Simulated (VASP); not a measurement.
# CsVBr3 (P6_3/mmc) in VASP: single point with r2SCAN

Aim: the single point of CsVBr3 with r2SCAN.

Program: VASP 6.6.1. These are calculated values, not measurements. Logs are shortened: lines on timing, memory, paths and dates and some standing lists are left out, and cuts for length are marked.

## 1. The cell of the first run

Symmetry: P6_3/mmc, No. 194, hexagonal system. The conventional cell has a = 7.570 Å, b = 7.570 Å, c = 6.320 Å, α = 90.00°, β = 90.00°, γ = 120.00°. Within 5.0 Å of Cs (site symmetry -6m2) lie 12 Br at 3.79 to 3.89 Å and 6 V at 4.65 Å. Within 3.5 Å of V (site symmetry -3m) lie 6 Br at 2.63 Å and 2 V at 3.16 Å. Br (site symmetry mm2) has 2 V at 2.63 Å and 8 Br at 3.63 to 3.94 Å and 4 Cs at 3.79 to 3.89 Å within 4.0 Å.

## 2. Single point, r2SCAN

File POSCAR:

```
CsVBr3
1.0
    7.5700000000      0.0000000000      0.0000000000
   -3.7850000000      6.5558123100      0.0000000000
    0.0000000000      0.0000000000      6.3200000000
Cs V Br
2 2 6
Direct
    0.3333333300      0.6666666700      0.7500000000
    0.6666666700      0.3333333300      0.2500000000
    0.0000000000      0.0000000000      0.0000000000
    0.0000000000      0.0000000000      0.5000000000
    0.1600000000      0.3200000000      0.2500000000
    0.8400000000      0.1600000000      0.7500000000
    0.6800000000      0.8400000000      0.2500000000
    0.8400000000      0.6800000000      0.7500000000
    0.1600000000      0.8400000000      0.2500000000
    0.3200000000      0.1600000000      0.7500000000
```

File INCAR.step1:

```
SYSTEM = CsVBr3
ALGO = Normal ; EDIFF = 1E-4
ENCUT = 520 ; GGA = PE
ISMEAR = -1 ; LASPH = .TRUE.
LCHARG = .FALSE. ; LREAL = .FALSE.
LWAVE = .TRUE. ; NBANDS = 54
NELM = 100 ; PREC = Accurate
SIGMA = 0.05
```

File INCAR.step2:

```
SYSTEM = CsVBr3
ALGO = Normal ; EDIFF = 1E-6
ENCUT = 520 ; ISIF = 2
ISMEAR = -1 ; ISTART = 1
LASPH = .TRUE. ; LCHARG = .TRUE.
LELF = .TRUE. ; LMIXTAU = .TRUE.
LREAL = .FALSE. ; LVHAR = .TRUE.
LWAVE = .FALSE. ; METAGGA = R2SCAN
NBANDS = 54 ; NELM = 100
PREC = Accurate ; SIGMA = 0.05
```

File KPOINTS:

```
k-points
0
G
  4 4 5
  0 0 0
```

Potentials or basis: VASP PAW PBE potentials, release 64 (Cs_sv, V_sv, Br).

Launch:

```bash
$ cat potpaw_PBE.64/Cs_sv/POTCAR potpaw_PBE.64/V_sv/POTCAR potpaw_PBE.64/Br/POTCAR > POTCAR
$ cp INCAR.step1 INCAR
$ mpirun -np 1 vasp_std > vasp.out
$ cp INCAR.step2 INCAR
$ mpirun -np 1 vasp_std > vasp.out
```

OUTCAR:

```text
SYSTEM = CsVBr3
   EDIFF = 1E-6
   ENCUT = 520
   ISIF = 2
   ISMEAR = -1
   ISTART = 1
   LASPH = .TRUE.
   LREAL = .FALSE.
   METAGGA = R2SCAN
   NELM = 100
   PREC = Accurate

 ion  position               nearest neighbor table
   1  0.333  0.667  0.750-
   2  0.667  0.333  0.250-
   3  0.000  0.000  0.000-   6 2.63   9 2.63   7 2.63  10 2.63   5 2.63   8 2.63
   4  0.000  0.000  0.500-   6 2.63   9 2.63   7 2.63  10 2.63   5 2.63   8 2.63
   5  0.160  0.320  0.250-   3 2.63   4 2.63
   6  0.840  0.160  0.750-   3 2.63   4 2.63
   7  0.680  0.840  0.250-   3 2.63   4 2.63
   8  0.840  0.680  0.750-   3 2.63   4 2.63
   9  0.160  0.840  0.250-   3 2.63   4 2.63
  10  0.320  0.160  0.750-   3 2.63   4 2.63

  LATTYP: Found a hexagonal cell.
 ALAT       =     7.5700000000
 C/A-ratio  =     0.8348745046

  Lattice vectors:

 A1 = (   7.5700000000,   0.0000000000,   0.0000000000)
 A2 = (  -3.7850000000,   6.5558123100,   0.0000000000)
 A3 = (   0.0000000000,   0.0000000000,   6.3200000000)

Analysis of symmetry for initial positions (statically):
=====================================================================
 Subroutine PRICEL returns:
 Original cell was already a primitive cell.

 Routine SETGRP: Setting up the symmetry group for a
 hexagonal supercell.

 Subroutine GETGRP returns: Found 24 space group operations
 (whereof 12 operations were pure point group operations)
 out of a pool of 24 trial point group operations.

The static configuration has the point symmetry D_3d.
 The point group associated with its full space group is D_6h.

Analysis of symmetry for dynamics (positions and initial velocities):
=====================================================================
 Subroutine PRICEL returns:
 Original cell was already a primitive cell.

 Routine SETGRP: Setting up the symmetry group for a
 hexagonal supercell.

 Subroutine GETGRP returns: Found 24 space group operations
 (whereof 12 operations were pure point group operations)
 out of a pool of 24 trial point group operations.

The dynamic configuration has the point symmetry D_3d.
 The point group associated with its full space group is D_6h.

 Subroutine INISYM returns: Found 24 space group operations
 (whereof 12 operations are pure point group operations),
 and found     1 'primitive' translations

----------------------------------------------------------------------------------------

                                     Primitive cell

  volume of cell :     313.6458

  direct lattice vectors                    reciprocal lattice vectors
     7.570000000  0.000000000  0.000000000     0.132100396  0.076268199  0.000000000
    -3.785000000  6.555812310  0.000000000     0.000000000  0.152536399  0.000000000
     0.000000000  0.000000000  6.320000000     0.000000000  0.000000000  0.158227848

  length of vectors
     7.570000000  7.570000003  6.320000000     0.152536399  0.152536399  0.158227848

  position of ions in fractional coordinates (direct lattice)
     0.333333330  0.666666670  0.750000000
     0.666666670  0.333333330  0.250000000
     0.000000000  0.000000000  0.000000000
     0.000000000  0.000000000  0.500000000
     0.160000000  0.320000000  0.250000000
     0.840000000  0.160000000  0.750000000
     0.680000000  0.840000000  0.250000000
     0.840000000  0.680000000  0.750000000
     0.160000000  0.840000000  0.250000000
     0.320000000  0.160000000  0.750000000

  ion indices of the primitive-cell ions
   primitive index   ion index
                 1           1
                 2           2
                 3           3
                 4           4
                 5           5
                 6           6
                 7           7
                 8           8
                 9           9
                10          10

----------------------------------------------------------------------------------------

 KPOINTS: k-points

Automatic generation of k-mesh.
 Grid dimensions read from file:
 generate k-points for:    4    4    5

 Generating k-lattice:

  Cartesian coordinates                     Fractional coordinates (reciprocal lattice)
     0.033025099  0.019067050  0.000000000     0.250000000  0.000000000  0.000000000
     0.000000000  0.038134100  0.000000000     0.000000000  0.250000000  0.000000000
     0.000000000  0.000000000  0.031645570     0.000000000  0.000000000  0.200000000

  Length of vectors
     0.038134100  0.038134100  0.031645570

  Shift w.r.t. Gamma in fractional coordinates (k-lattice)
     0.000000000  0.000000000  0.000000000

 Subroutine IBZKPT returns following result:
 ===========================================

 Found     12 irreducible k-points:

 Following reciprocal coordinates:
            Coordinates               Weight
  0.000000  0.000000  0.000000      1.000000
  0.250000 -0.000000  0.000000      6.000000
  0.500000 -0.000000  0.000000      3.000000
  0.250000  0.250000  0.000000      6.000000
  0.000000  0.000000  0.200000      2.000000
  0.250000 -0.000000  0.200000     12.000000
  0.500000 -0.000000  0.200000      6.000000
  0.250000  0.250000  0.200000     12.000000
  0.000000  0.000000  0.400000      2.000000
  0.250000 -0.000000  0.400000     12.000000
  0.500000 -0.000000  0.400000      6.000000
  0.250000  0.250000  0.400000     12.000000
   k-points           NKPTS =     12   k-points in BZ     NKDIM =     12   number of bands    NBANDS=     54
   number of dos      NEDOS =    301   number of ions     NIONS =     10
   total plane-waves  NPLWV = 150528
   dimension x,y,z NGX =    56 NGY =   56 NGZ =   48
   dimension x,y,z NGXF=   112 NGYF=  112 NGZF=   96
   ions per type =               2   2   6
   NGX,Y,Z   is equivalent  to a cutoff of  12.30, 12.30, 12.63 a.u.
   NGXF,Y,Z  is equivalent  to a cutoff of  24.60, 24.60, 25.25 a.u.
 SYSTEM =  CsVBr3
   PREC   = accura    normal or accurate (medium, high low for compatibility)
   ISTART =      1    job   : 0-new  1-cont  2-samecut
   ICHARG =      0    charge: 1-file 2-atom 10-const
   ISPIN  =      1    spin polarized calculation?
   LNONCOLLINEAR =      F non collinear calculations
   LSORBIT =      F    spin-orbit coupling
   LASPH  =      T    aspherical Exc in radial PAW
   ENCUT  =  520.0 eV  38.22 Ry    6.18 a.u.  14.08 14.08 11.75*2*pi/ulx,y,z
   NELM   =    100;   NELMIN=  2; NELMDL=  0     # of ELM steps
   EDIFF  = 0.1E-05   stopping-criterion for ELM
   LREAL  =      F    real-space projection
   EDIFFG = 0.1E-04   stopping-criterion for IOM
   NSW    =      0    number of steps for IOM
   IBRION =     -1    ionic relax: 0-MD 1-quasi-New 2-CG
   NFREE  =      0    steps in history (QN), initial steepest desc. (CG)
   ISIF   =      2    stress and relaxation
   ISYM   =      2    0-nonsym 1-usesym 2-fastsym
   POTIM  = 0.5000    time-step for ionic-motion
   TEBEG  =    0.0;   TEEND  =   0.0 temperature during run
   PSTRESS=    0.0 pullay stress
   NELECT =      86.0000    total number of electrons
   NUPDOWN=      -1.0000    fix difference up-down
   EMIN   =  10.00;   EMAX   =-10.00  energy-range for DOS
   EFERMI =   0.00;   METHOD = LEGACY
   ISMEAR =    -1;   SIGMA  =   0.05  broadening in eV -4-tet -1-fermi 0-gaus
   EFERMI_NEDOS =   21; number of points for ismear=-14 and -15
   IALGO  =     38    algorithm
   IMIX   =      4    mixing-type and parameters
     AMIX     =   0.40;   BMIX     =  1.00
     AMIX_MAG =   1.60;   BMIX_MAG =  1.00
  volume/ion in A,a.u.               =      31.36       211.66
  Fermi-wavevector in a.u.,A,eV,Ry     =   1.063558  2.009833 15.390305  1.131156
  Thomas-Fermi vector in A             =   2.199047
   LORBIT       =      0    0 simple, 1 ext, 2 COOP (PROOUT), +10 PAW based schemes
   METAGGA = R2SCAN    functional components
   LHFCALC =     F    Hartree Fock is set to
   AEXX    =    0.0000 exact exchange contribution
   IVDW    =     0    specifies the selected vdW correction
   LEPSILON=     F    determine dielectric tensor
   LRPA    =     F    only Hartree local field effects (RPA)
 non-spin polarized calculation
  energy-cutoff  :      520.00
  volume of cell :      313.65
 maximum number of plane-waves:      8470
   NGX = 29   NGY = 29   NGZ = 23

 number of electron      85.9999992 magnetization

 Free energy of the ion-electron system (eV)
  ---------------------------------------------------
  ext. energy  EPLUGINS =         0.00000000
  ---------------------------------------------------
  free energy    TOTEN  =      -170.06206730 eV

  energy without entropy =     -169.81128202  energy(sigma->0) =     -169.93667466

 E-fermi :   3.4699     XC(G=0):  -8.9413

 val. band max:        3.4676859058   @ k =   0.0000   0.0000   0.2000
 cond. band min:       3.4699925657   @ k =   0.2500   0.2500   0.2000
 fundamental gap:      0.0023066599
 Fermi energy:         3.4699049102

 k-point     1 :       0.0000    0.0000    0.0000
  band No.  band energies     occupation
      1     -63.7987      2.00000
      2     -63.7904      2.00000
      3     -36.6576      2.00000
      4     -36.5608      2.00000
      5     -36.5607      2.00000
      6     -36.5532      2.00000
[... 46 lines left out ...]
     53       7.2854      0.00000
     54       7.2854      0.00000

 k-point     2 :       0.2500   -0.0000    0.0000
  band No.  band energies     occupation
      1     -63.7987      2.00000
      2     -63.7904      2.00000
      3     -36.6576      2.00000
      4     -36.5608      2.00000
      5     -36.5607      2.00000
      6     -36.5532      2.00000
[... 46 lines left out ...]
     53       7.4242      0.00000
     54       7.4553      0.00000
[... 511 lines left out ...]
     53       7.6927      0.00000
     54       7.7502      0.00000

 k-point    12 :       0.2500    0.2500    0.4000
  band No.  band energies     occupation
      1     -63.7958      2.00000
      2     -63.7932      2.00000
      3     -36.6217      2.00000
      4     -36.5894      2.00000
      5     -36.5563      2.00000
      6     -36.5562      2.00000
[... 46 lines left out ...]
     53       7.5908      0.00000
     54       7.8245      0.00000

------------------------ aborting loop because EDIFF is reached ----------------------------------------

  FORCE on cell =-STRESS in cart. coord.  units (eV):
  Direction    XX          YY          ZZ          XY          YZ          ZX
  --------------------------------------------------------------------------------------
  -------------------------------------------------------------------------------------
  Total       -0.8729368     -0.8729368     -5.4304127     -0.0000000      0.0000000      0.0000000
  in kB       -4.4591689     -4.4591689    -27.7398400     -0.0000000      0.0000000      0.0000000
  external PRESSURE =     -12.2193926 kB  Pullay stress =       0.0000000 kB

 VOLUME and BASIS-vectors are now :
 -----------------------------------------------------------------------------
  energy-cutoff  :      520.00
  volume of cell :      313.65
      direct lattice vectors                 reciprocal lattice vectors
     7.570000000  0.000000000  0.000000000     0.132100396  0.076268199  0.000000000
    -3.785000000  6.555812310  0.000000000     0.000000000  0.152536399  0.000000000
     0.000000000  0.000000000  6.320000000     0.000000000  0.000000000  0.158227848

 POSITION                                       TOTAL-FORCE (eV/Angst)
 -----------------------------------------------------------------------------------
     -0.00000      4.37054      4.74000        -0.000000      0.000000     -0.000000
      3.78500      2.18527      1.58000        -0.000000      0.000000     -0.000000
      0.00000      0.00000      0.00000        -0.000000      0.000000     -0.000000
      0.00000      0.00000      3.16000         0.000000      0.000000     -0.000000
     -0.00000      2.09786      1.58000         0.000000     -0.207075     -0.000000
      5.75320      1.04893      4.74000         0.179332     -0.103537     -0.000000
      1.96820      5.50688      1.58000         0.179332      0.103537     -0.000000
      3.78500      4.45795      4.74000        -0.000000      0.207075      0.000000
     -1.96820      5.50688      1.58000        -0.179332      0.103537     -0.000000
      1.81680      1.04893      4.74000        -0.179332     -0.103537      0.000000
 -----------------------------------------------------------------------------------
    total drift:                               -0.000047      0.000027     -0.000000

  FREE ENERGIE OF THE ION-ELECTRON SYSTEM (eV)
  ---------------------------------------------------
  free  energy   TOTEN  =      -170.0620673008 eV

  energy  without entropy=     -169.8112820166  energy(sigma->0) =     -169.93667466
```

It took 30 min on 1 thread of AMD EPYC 7R13, shared host; peak memory 0.5 GiB.

What came out:

* Free energy: -170.0621 eV
* Pressure: -1.2 GPa
* Largest force: 0.207 eV/Å
* Band gap on the k mesh: zero (bands 43 and 44 overlap by 0.06 eV)

Forces in eV/Å, atoms in the order of the input:
```
Cs   0.000  0.000  0.000
Cs   0.000  0.000  0.000
V    0.000  0.000  0.000
V    0.000  0.000  0.000
Br   0.000 -0.207  0.000
Br   0.179 -0.104  0.000
Br   0.179  0.104  0.000
Br   0.000  0.207  0.000
Br  -0.179  0.104  0.000
Br  -0.179 -0.104  0.000
```

Levels at points of the mesh, in eV from the Fermi level:
| k point | band 39 | band 40 | band 41 | band 42 | band 43 | band 44 | band 45 | band 46 | band 47 | band 48 |
| --- | --- | --- | --- | --- | --- | --- | --- | --- | --- | --- |
| (0.00, 0.00, 0.00) | -3.59 | -3.31 | -1.19 | -0.09 | -0.09 | 0.02 | 0.02 | 0.96 | 1.15 | 1.15 |
| (0.50, 0.00, 0.00) | -3.60 | -3.60 | -1.06 | -0.04 | 0.02 | 0.03 | 0.14 | 0.97 | 1.20 | 1.24 |

Caveat: the PAW data sets were made with another functional, which shifts forces and pressure a little; spin-orbit coupling is left out, which moves the levels of the heavy elements; the run has no spin polarisation; semilocal functionals often make such compounds metallic where correlation or magnetic order opens a gap, which also shifts bond lengths.
